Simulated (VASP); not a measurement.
## ZnSn: energy above the lowest point against volume scale, fitted and tested on a withheld row

System: ZnSn, 1 Sn and 1 Zn in the cell, space group P-6m2. It takes the structure of a Materials Project entry for MgZn (space group 187 there), with some of its atoms replaced by other elements, volume scaled by an estimate. From the study “A VASP study of ZnSn (AM05): structure first, properties next”.

Method: AM05; plane waves and PAW (Sn_d, Zn); invented cell; AM05; plane waves and PAW (Sn_d, Zn); invented cell (VASP 6.6.1). Settings shared by all rows: PAW datasets (Sn_d, Zn), PAW release PBE 64, 7×7×4 k-mesh, ENCUT 400 eV, ISMEAR 0, SIGMA 0.05 eV. The k-sampling is coarse for a metal, so the Fermi level, pressures and the shape of the cell carry errors. All values are for a static lattice at zero temperature.

Computed values, one withheld:

| volume scale | energy above the lowest point (meV/atom) |
| --- | --- |
| 0.94 | 18.39 |
| 0.96 | 8.42 |
| 0.98 | ? |
| 1 | 0.00 |
| 1.02 | 0.86 |
| 1.04 | 4.57 |
| 1.06 | 10.80 |

Q: What energy above the lowest point should the row at volume scale = 0.98 hold? Fit a suitable law to the other rows.

**Law.** Energy against volume follows the Birch–Murnaghan form, which is a polynomial in the Eulerian strain: third order, a cubic in t = (V/1)^(−2/3) − 1. In symbols, E = c0 + c1 t + c2 t² + c3 t³, with energy above the lowest point in meV/atom.

**Fit.** Least squares on 6 rows gives c0 = 0.029965, c1 = 54.1587, c2 = 8954.21 and c3 = 2788.04.

```
volume scale          t  computed     fit  computed − fit
        0.94   0.042113     18.39  18.399          -0.009
        0.96   0.027588      8.42   8.398           0.022
           1          0      0.00   0.030          -0.030
        1.02  -0.013115      0.86   0.854           0.006
        1.04  -0.025808      4.57   4.548           0.022
        1.06  -0.038101     10.80  10.811          -0.011
```

The slope vanishes at t = -0.003028, so the minimum lies at V = 1 × (1 + t)^(−3/2) = 1.005.

Shape and fractional positions are held, so this modulus can lie above that of a cell free to relax.

**Prediction.** At volume scale = 0.98, t = 0.01356, so the law predicts 2.418 meV/atom. The computed value is 2.38 meV/atom, 0.038 below the prediction. The row lies between fitted rows, so this is an interpolation. The miss is 2 times the rms residual of the fit, 0.019.

Measured cost of this study's runs, whether or not they are used above (VASP, SCF, AM05, ZnSn, 2 atoms, k-mesh 7×7×4, cutoff 400 eV): 5 runs, 15 to 23 s each, on 1 MPI rank of AMD EPYC 7R43 (Zen 3), shared host.

[Lines on the potential files, build, host, timing and source positions are cut from VASP's logs without a mark.]

[Logs are printed without paths, hosts, clocks, repeated set-up lines and the standing remarks that a program may print on its own settings, such as how far it seeks lower states.]

[Hosts, paths, dates, database ids (printed as entryN), source tags and the programs' standing remarks are cut or masked in the printed files.]

[A measured line is paired with the nearest computed mode of its activity, which favours agreement.]

[In band tables of VASP the shares of atoms and orbitals are scaled to a sum of 1 inside the atoms' spheres.]
